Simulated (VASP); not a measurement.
Runs of VASP 6.6.1 on ScIn. The cell holds a slab with vacuum, 6 atoms: a = 3.195 Å, b = 3.195 Å, c = 25.949 Å, α = 90.00°, β = 90.00°, γ = 90.00°. 

| task | level | cell | k mesh | atoms held fixed (from 0) | gap on the mesh (eV) | largest force (eV/Å) | work function (eV) |
| --- | --- | --- | --- | --- | --- | --- | --- |
| relaxation of the atoms | PBE+D3 | atoms relaxed | 6 × 6 × 1 | [0, 3, 1] | none | - | - |
| relaxation of the atoms | PBE+D4 | atoms relaxed | 6 × 6 × 1 | [0, 3, 1] | none | - | - |
| work function | PBE | as given | 8 × 8 × 1 | - | none | 0.16 | - |
| work function | PBEsol | as given | 6 × 6 × 1 | - | none | 0.44 | 3.79 |
| work function | revPBE | as given | 6 × 6 × 1 | - | none | (a) | (b) |

Alike in all rows: potentials or basis VASP PAW PBE potentials, release 64 (In_d, Sc_sv); no spin polarisation; cutoff (eV) 520; smearing fermi-dirac 0.05 eV.

Problem. Fill in the values left out.

Solution. (a) 0.32; (b) 3.66.

Caveats: the PAW data sets were made with another functional, which shifts forces and pressure a little (some runs).

A k mesh can miss the band edges, and the runs leave out spin-orbit coupling on In.

A gap of «none» marks a metal or a gap under the smearing width.

Time and hardware: 5 timed runs behind this took 5.5 to 19 min of wall time each (median 8.8 min), on one MPI rank of various AMD EPYC and Intel Xeon processors. Of these: PBE+D4 relaxation, 17 min; PBE+D3 relaxation, 19 min. Launch command: `mpirun -np 1 vasp_std > vasp.out`. This isn't a like-for-like benchmark. The hosts were shared with other jobs, which can slow a run.
